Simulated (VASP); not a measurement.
# EuAl2Si2 (P-3m1) in VASP: single point with LDA+U

Aim: the single point of EuAl2Si2 with LDA+U.

Everything below comes from runs of VASP 6.6.1. Logs are shortened: lines on timing, memory, paths and dates and some standing lists are left out, and cuts for length are marked.

## 1. The cell of the first run

It takes space group P-3m1 (No. 164, trigonal). Conventional cell: a = 4.181 Å, b = 4.181 Å, c = 7.259 Å, α = 90.00°, β = 90.00°, γ = 120.00°. Within 4.0 Å of Eu (site symmetry -3m) lie 6 Si at 3.07 Å and 6 Al at 3.61 Å. Within 3.4 Å of Al (site symmetry 3m) lie 4 Si at 2.54 to 2.67 Å and 3 Al at 3.06 Å. Within 3.4 Å of Si (site symmetry 3m) lie 4 Al at 2.54 to 2.67 Å and 3 Eu at 3.07 Å.

## 2. Single point, LDA+U, collinear spin, ferromagnetic start

File INCAR:

```
SYSTEM = EuAl2Si2
  PREC = Accurate
  ENCUT = 520
  EDIFF = 1E-7
  ISMEAR = -1
  SIGMA = 0.1
  LREAL = .FALSE.
  LASPH = .TRUE.
  NELM = 150
  ALGO = Normal
  ISIF = 2
  LWAVE = .FALSE.
  LCHARG = .FALSE.
  ISPIN = 2
  MAGMOM = 7.57 7.57 -0.01 -0.01 -0.01 -0.01 -0.02 -0.02 -0.02 -0.02
  LORBIT = 11
  LMAXMIX = 6
  LDAU = .TRUE.
  LDAUTYPE = 2
  LDAUL = 3 -1 -1
  LDAUU = 6.6 0 0
  LDAUJ = 0 0 0
  LDAUPRINT = 1
  GGA = CA
  NBANDS = 46
  KPAR = 4
```

File KPOINTS:

```
Automatic mesh
0
G
  7 4 7
  0 0 0
```

File POSCAR:

```
EuAl2Si2
1.0
   -4.1810000000      0.0000000000      0.0000000000
    0.0000000000      7.2417044260      0.0000000000
    2.0905000000     -3.6208522130     -7.2590000000
Eu Al Si
2 4 4
Direct
    0.0000000000      0.0000000000      0.0000000000
    0.5000000000      0.5000000000      0.0000000000
    0.6851000000      0.0184333330      0.3702000000
    0.1851000000      0.5184333340      0.3702000000
    0.3148999990      0.9815666670      0.6298000000
    0.8149000000      0.4815666670      0.6298000000
    0.8691500000      0.2024833340      0.7383000000
    0.3691500000      0.7024833330      0.7383000000
    0.1308500000      0.7975166670      0.2617000000
    0.6308500000      0.2975166670      0.2617000000
```

Potentials or basis: VASP PAW PBE potentials, release 64 (Eu, Al, Si).

On the command line:

```
cat potpaw_PBE.64/Eu/POTCAR potpaw_PBE.64/Al/POTCAR potpaw_PBE.64/Si/POTCAR > POTCAR
mpirun -np 4 vasp_std > vasp.out
```

OUTCAR:

```text
SYSTEM = EuAl2Si2
   PREC = Accurate
   ENCUT = 520
   EDIFF = 1E-7
   ISMEAR = -1
   LREAL = .FALSE.
   LASPH = .TRUE.
   NELM = 150
   ISIF = 2
   ISPIN = 2
   LORBIT = 11
   GGA = CA

 ion  position               nearest neighbor table
   1  0.000  0.000  0.000-   9 3.07   8 3.07  10 3.07  10 3.07   8 3.07   7 3.07
   2  0.500  0.500  0.000-   8 3.07  10 3.07   7 3.07   7 3.07   9 3.07   9 3.07
   3  0.685  0.018  0.370-   9 2.54   9 2.54  10 2.54   7 2.67   5 3.06   5 3.06   6 3.06
   4  0.185  0.518  0.370-   9 2.54  10 2.54  10 2.54   8 2.67   5 3.06   6 3.06   6 3.06
   5  0.315  0.982  0.630-   7 2.54   8 2.54   7 2.54   9 2.67   3 3.06   4 3.06   3 3.06
   6  0.815  0.482  0.630-   7 2.54   8 2.54   8 2.54  10 2.67   4 3.06   4 3.06   3 3.06
   7  0.869  0.202  0.738-   6 2.54   5 2.54   5 2.54   3 2.67   2 3.07   2 3.07   1 3.07
   8  0.369  0.702  0.738-   6 2.54   6 2.54   5 2.54   4 2.67   2 3.07   1 3.07   1 3.07
   9  0.131  0.798  0.262-   4 2.54   3 2.54   3 2.54   5 2.67   1 3.07   2 3.07   2 3.07
  10  0.631  0.298  0.262-   4 2.54   4 2.54   3 2.54   6 2.67   2 3.07   1 3.07   1 3.07

  LATTYP: Found a body centered orthorhombic cell.
 ALAT       =     4.1810000000
 B/A-ratio  =     1.7320508075
 C/A-ratio  =     3.4723750299

  Lattice vectors:

 A1 = (  -2.0905000000,   3.6208522130,   7.2590000000)
 A2 = (   2.0905000000,  -3.6208522130,   7.2590000000)
 A3 = (   2.0905000000,   3.6208522130,  -7.2590000000)

Analysis of symmetry for initial positions (statically):
=====================================================================
 Subroutine PRICEL returns following result:

  LATTYP: Found a hexagonal cell.
 ALAT       =     4.1810000000
 C/A-ratio  =     1.7361875149
[... 12 lines left out ...]
 Subroutine GETGRP returns: Found  4 space group operations
 (whereof  4 operations were pure point group operations)
 out of a pool of  8 trial point group operations.

The static configuration has the point symmetry C_2h.

Analysis of symmetry for dynamics (positions and initial velocities):
=====================================================================
 Subroutine PRICEL returns following result:

  LATTYP: Found a hexagonal cell.
 ALAT       =     4.1810000000
 C/A-ratio  =     1.7361875149
[... 12 lines left out ...]
 Subroutine GETGRP returns: Found  4 space group operations
 (whereof  4 operations were pure point group operations)
 out of a pool of  8 trial point group operations.

The dynamic configuration has the point symmetry C_2h.

Analysis of structural, dynamic, and magnetic symmetry:
=====================================================================
 Subroutine PRICEL returns following result:

  LATTYP: Found a hexagonal cell.
 ALAT       =     4.1810000000
 C/A-ratio  =     1.7361875149
[... 247 lines left out ...]
 -0.0000  0.0000 -0.0002 -0.0000 -0.0000  0.0019  0.0000
  0.0000  0.0000  0.0000  0.0000 -0.0000  0.0000  0.0006

 occupancies and eigenvectors

  o =  0.0002  v =  0.0000  0.0000  0.0000  0.0000  0.0000  0.0000  0.0000  0.7000 -0.0000  0.0015 -0.7142  0.0000 -0.0010 -0.0000      0.0000  0.0000  0.0000  0.0000  0.0000  0.0000  0.0000  0.0000  0.0000  0.0000  0.0000  0.0000  0.0000  0.0000
  o =  0.0006  v =  0.0000  0.0000  0.0000  0.0000  0.0000  0.0000  0.0000 -0.0000 -0.0008  0.0000  0.0000 -0.0077  0.0000 -1.0000      0.0000  0.0000  0.0000  0.0000  0.0000  0.0000  0.0000  0.0000  0.0000  0.0000  0.0000  0.0000  0.0000  0.0000
  o =  0.0009  v =  0.0000  0.0000  0.0000  0.0000  0.0000  0.0000  0.0000  0.0018  0.0000 -0.9781  0.0000  0.0000 -0.2080 -0.0000      0.0000  0.0000  0.0000  0.0000  0.0000  0.0000  0.0000  0.0000  0.0000  0.0000  0.0000  0.0000  0.0000  0.0000
  o =  0.0009  v =  0.0000  0.0000  0.0000  0.0000  0.0000  0.0000  0.0000 -0.0000  0.2121  0.0000 -0.0000  0.9772  0.0000 -0.0077      0.0000  0.0000  0.0000  0.0000  0.0000  0.0000  0.0000  0.0000  0.0000  0.0000  0.0000  0.0000  0.0000  0.0000
  o =  0.0016  v =  0.0000  0.0000  0.0000  0.0000  0.0000  0.0000  0.0000  0.7139 -0.0000 -0.0041  0.6997  0.0000  0.0259  0.0000      0.0000  0.0000  0.0000  0.0000  0.0000  0.0000  0.0000  0.0000  0.0000  0.0000  0.0000  0.0000  0.0000  0.0000
  o =  0.0020  v =  0.0000  0.0000  0.0000  0.0000  0.0000  0.0000  0.0000 -0.0178 -0.0000 -0.2080 -0.0192  0.0000  0.9778 -0.0000      0.0000  0.0000  0.0000  0.0000  0.0000  0.0000  0.0000  0.0000  0.0000  0.0000  0.0000  0.0000  0.0000  0.0000
  o =  0.0020  v =  0.0000  0.0000  0.0000  0.0000  0.0000  0.0000  0.0000  0.0000 -0.9773  0.0000  0.0000  0.2121 -0.0000 -0.0009      0.0000  0.0000  0.0000  0.0000  0.0000  0.0000  0.0000  0.0000  0.0000  0.0000  0.0000  0.0000  0.0000  0.0000
  o =  0.9654  v = -0.0070 -0.0000 -0.7087 -0.0025  0.0000  0.7054  0.0000  0.0000  0.0000  0.0000  0.0000  0.0000  0.0000  0.0000      0.0000  0.0000  0.0000  0.0000  0.0000  0.0000  0.0000  0.0000  0.0000  0.0000  0.0000  0.0000  0.0000  0.0000
  o =  0.9654  v =  0.0000 -0.7331  0.0000  0.0000  0.6800 -0.0000  0.0120  0.0000  0.0000  0.0000  0.0000  0.0000  0.0000  0.0000      0.0000  0.0000  0.0000  0.0000  0.0000  0.0000  0.0000  0.0000  0.0000  0.0000  0.0000  0.0000  0.0000  0.0000
  o =  0.9692  v =  0.8062  0.0000 -0.0080  0.5916  0.0000  0.0021  0.0000  0.0000  0.0000  0.0000  0.0000  0.0000  0.0000  0.0000      0.0000  0.0000  0.0000  0.0000  0.0000  0.0000  0.0000  0.0000  0.0000  0.0000  0.0000  0.0000  0.0000  0.0000
  o =  0.9723  v =  0.0082  0.0000  0.7054 -0.0041  0.0000  0.7087  0.0000  0.0000  0.0000  0.0000  0.0000  0.0000  0.0000  0.0000      0.0000  0.0000  0.0000  0.0000  0.0000  0.0000  0.0000  0.0000  0.0000  0.0000  0.0000  0.0000  0.0000  0.0000
  o =  0.9723  v =  0.0000 -0.6797  0.0000 -0.0000 -0.7318  0.0000 -0.0503  0.0000  0.0000  0.0000  0.0000  0.0000  0.0000  0.0000      0.0000  0.0000  0.0000  0.0000  0.0000  0.0000  0.0000  0.0000  0.0000  0.0000  0.0000  0.0000  0.0000  0.0000
  o =  0.9737  v = -0.0000  0.0254 -0.0000  0.0000  0.0451 -0.0000 -0.9987  0.0000  0.0000  0.0000  0.0000  0.0000  0.0000  0.0000      0.0000  0.0000  0.0000  0.0000  0.0000  0.0000  0.0000  0.0000  0.0000  0.0000  0.0000  0.0000  0.0000  0.0000
  o =  0.9745  v =  0.5915  0.0000 -0.0073 -0.8062  0.0000 -0.0042 -0.0000  0.0000  0.0000  0.0000  0.0000  0.0000  0.0000  0.0000      0.0000  0.0000  0.0000  0.0000  0.0000  0.0000  0.0000  0.0000  0.0000  0.0000  0.0000  0.0000  0.0000  0.0000

 number of electron      62.0000002 magnetization      14.0266598

 Free energy of the ion-electron system (eV)
  ---------------------------------------------------
  ext. energy  EPLUGINS =         0.00000000
  ---------------------------------------------------
  free energy    TOTEN  =       -64.94754933 eV

  energy without entropy =      -64.89108211  energy(sigma->0) =      -64.91931572

 E-fermi :   4.8889     XC(G=0):  -9.8356

 val. band max:        4.8727199872   @ k =   0.0000   0.0000   0.0000
 cond. band min:       4.8965117214   @ k =   0.0000   0.2500   0.1429
 fundamental gap:      0.0237917342
 Fermi energy:         4.8889170315

 spin component 1

 k-point     1 :       0.0000    0.0000    0.0000
  band No.  band energies     occupation
      1     -34.7755      1.00000
      2     -34.7649      1.00000
      3     -14.0512      1.00000
      4     -14.0073      1.00000
      5     -13.9490      1.00000
      6     -13.8619      1.00000
[... 2201 lines left out ...]
     42      10.7647      0.00000
     43      10.8463      0.00000

 [... further k-points ...]

 [bands above 43 left out]

------------------------ aborting loop because EDIFF is reached ----------------------------------------

  FORCE on cell =-STRESS in cart. coord.  units (eV):
  Direction    XX          YY          ZZ          XY          YZ          ZX
  --------------------------------------------------------------------------------------
  -------------------------------------------------------------------------------------
  Total       -3.5279104     -3.9286496     -6.7111838      0.0000000     -0.0214437      0.0000000
  in kB      -25.7175958    -28.6388859    -48.9228732      0.0000000     -0.1563193      0.0000000
  external PRESSURE =     -34.4264516 kB  Pullay stress =       0.0000000 kB

 VOLUME and BASIS-vectors are now :
 -----------------------------------------------------------------------------
  energy-cutoff  :      520.00
  volume of cell :      219.78
      direct lattice vectors                 reciprocal lattice vectors
    -4.181000000  0.000000000  0.000000000    -0.239177230  0.000000000 -0.068880011
     0.000000000  7.241704426  0.000000000     0.000000000  0.138089038 -0.068880011
     2.090500000 -3.620852213 -7.259000000     0.000000000  0.000000000 -0.137760022

 POSITION                                       TOTAL-FORCE (eV/Angst)
 -----------------------------------------------------------------------------------
      0.00000      0.00000      0.00000         0.000000     -0.000000     -0.000000
     -2.09050      3.62085      0.00000        -0.000000     -0.000000     -0.000000
     -2.09050     -1.20695     -2.68728        -0.000000     -0.010583     -0.055251
      0.00000      2.41390     -2.68728        -0.000000     -0.010583     -0.055251
      0.00000      4.82780     -4.57172         0.000000      0.010583      0.055251
     -2.09050      1.20695     -4.57172         0.000000      0.010583      0.055251
     -2.09050     -1.20695     -5.35932        -0.000000     -0.005868      0.479569
      0.00000      2.41390     -5.35932        -0.000000     -0.005868      0.479569
     -0.00000      4.82780     -1.89968         0.000000      0.005868     -0.479569
     -2.09050      1.20695     -1.89968         0.000000      0.005868     -0.479569
 -----------------------------------------------------------------------------------
    total drift:                                0.000000     -0.000000     -0.000000

  FREE ENERGIE OF THE ION-ELECTRON SYSTEM (eV)
  ---------------------------------------------------
  free  energy   TOTEN  =       -64.9475493288 eV

  energy  without entropy=      -64.8910821104  energy(sigma->0) =      -64.91931572

 total charge

# of ion       s       p       d       f       tot
--------------------------------------------------
    1        2.031   5.709   0.334   6.793  14.866
    2        2.031   5.709   0.334   6.793  14.866
    3        0.396   0.353   0.000   0.000   0.750
    4        0.396   0.353   0.000   0.000   0.750
    5        0.396   0.353   0.000   0.000   0.750
    6        0.396   0.353   0.000   0.000   0.750
    7        0.776   0.925   0.000   0.000   1.701
    8        0.776   0.925   0.000   0.000   1.701
    9        0.776   0.925   0.000   0.000   1.701
   10        0.776   0.925   0.000   0.000   1.701
--------------------------------------------------
tot          8.751  16.533   0.668  13.586  39.538

 magnetization (x)

# of ion       s       p       d       f       tot
--------------------------------------------------
    1       -0.008  -0.087   0.059   6.777   6.741
    2       -0.008  -0.087   0.059   6.777   6.741
    3       -0.001  -0.003   0.000   0.000  -0.005
    4       -0.001  -0.003   0.000   0.000  -0.005
    5       -0.001  -0.003   0.000   0.000  -0.005
    6       -0.001  -0.003   0.000   0.000  -0.005
    7       -0.006  -0.011   0.000   0.000  -0.017
    8       -0.006  -0.011   0.000   0.000  -0.017
    9       -0.006  -0.011   0.000   0.000  -0.017
   10       -0.006  -0.011   0.000   0.000  -0.017
--------------------------------------------------
tot         -0.046  -0.233   0.117  13.555  13.393
```

It took 9 min on 4 MPI ranks of Intel Xeon Platinum 8488C (Sapphire Rapids), shared host; peak memory 0.93 GiB.

Results:

```
Free energy                                           : -64.9475 eV
Pressure                                              : -3.4 GPa
Largest force                                         : 0.480 eV/Å
Band gap on the k mesh                                : zero (filled and empty bands overlap)
Net moment                                            : 14.03 μB per cell
Site moments                                          : Eu +6.74; Al -0.01; Si -0.02 μB
Valence electrons inside the program's atomic spheres : Eu 14.87; Al 0.75; Si 1.70
```

Forces in eV/Å, atoms in the order of the input:
```
Eu   0.000  0.000  0.000
Eu   0.000  0.000  0.000
Al   0.000 -0.011 -0.055
Al   0.000 -0.011 -0.055
Al   0.000  0.011  0.055
Al   0.000  0.011  0.055
Si   0.000 -0.006  0.480
Si   0.000 -0.006  0.480
Si   0.000  0.006 -0.480
Si   0.000  0.006 -0.480
```

Stress tensor (GPa, compression positive):
```
-2.57  0.00  0.00
 0.00 -2.86 -0.02
 0.00 -0.02 -4.89
```

Eigenvalues of the final occupation matrices:
| site | spin | trace | eigenvalues |
| --- | --- | --- | --- |
| site 1 f | 1 | 6.79 | 0.97 0.97 0.97 0.97 0.97 0.97 0.97 |
| site 1 f | 2 | 0.01 | 0.00 0.00 0.00 0.00 0.00 0.00 0.00 |
| site 2 f | 1 | 6.79 | 0.97 0.97 0.97 0.97 0.97 0.97 0.97 |
| site 2 f | 2 | 0.01 | 0.00 0.00 0.00 0.00 0.00 0.00 0.00 |

Caveat: the pressure is far from zero, so the cell isn’t at rest at this level; the potentials were made for another functional, which shifts forces and pressure; spin-orbit coupling is left out, which moves the levels of the heavy elements.
